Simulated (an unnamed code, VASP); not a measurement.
# One calculation of Si, two programs

```
CELL_PARAMETERS angstrom
4.09529 0.00000 0.00000
-2.04765 3.54663 0.00000
0.00000 0.00000 5.41930
ATOMIC_POSITIONS crystal
Si 0.33333 0.66667 0.06304
Si 0.66667 0.33333 0.56304
Si 0.33333 0.66667 0.43696
Si 0.66667 0.33333 0.93696
```

Alike in both runs: task single point; functional LDA; k mesh 12 × 12 × 6; occupations gaussian, width 0.03 eV; no spin polarisation.

|  | VASP | unnamed code |
| --- | --- | --- |
| version | VASP 6.6.1 | unnamed code |
| potentials or method | VASP PAW LDA potentials, release 64 (Si), cutoff 520 eV | scalar-relativistic, plane waves, PAW |
| valence electrons in the cell | 16 | 16 |

VASP gave:

```
gap on the k mesh at the Fermi level (eV)                     : none
pressure (GPa)                                                : 8.4
traceless stress, the component that is largest in VASP (GPa) : 43.76
rms of the force components (eV/Å)                            : 2.742
```

Question: Which values does the unnamed code return?

Answer: gap on the k mesh at the Fermi level (eV): none; pressure (GPa): 8.4; traceless stress, the component that is largest in VASP (GPa): 43.74; rms of the force components (eV/Å): 2.751.

The unnamed code warns that its potentials were made for another functional, while VASP's fit it. LDA's correlation is that of Perdew and Zunger in VASP and of Perdew and Wang (1992) in the unnamed code. Atom by atom the forces differ by 0.009 eV/Å (rms over components). A gap of «none» marks a metal or a gap that the smearing closes.

How long it took:

|  | VASP | unnamed code |
| --- | --- | --- |
| wall time | not given | 4.4 s |
| run on | 1 core | 2 threads |
| processor | Intel Xeon Platinum 8488C (Sapphire Rapids) | Arm Neoverse N1 |
| launch command | `mpirun -np 1 vasp_std > vasp.out` | `dft run input.yaml --threads 2 --pin off --max-ram 4096MiB --backend cpu --events-out ev --progress --plain --runs-dir out` |

Each time is that of a single run on a host shared with other jobs, which can slow it. A time includes anything else that the run computed. The unnamed code was a development build.
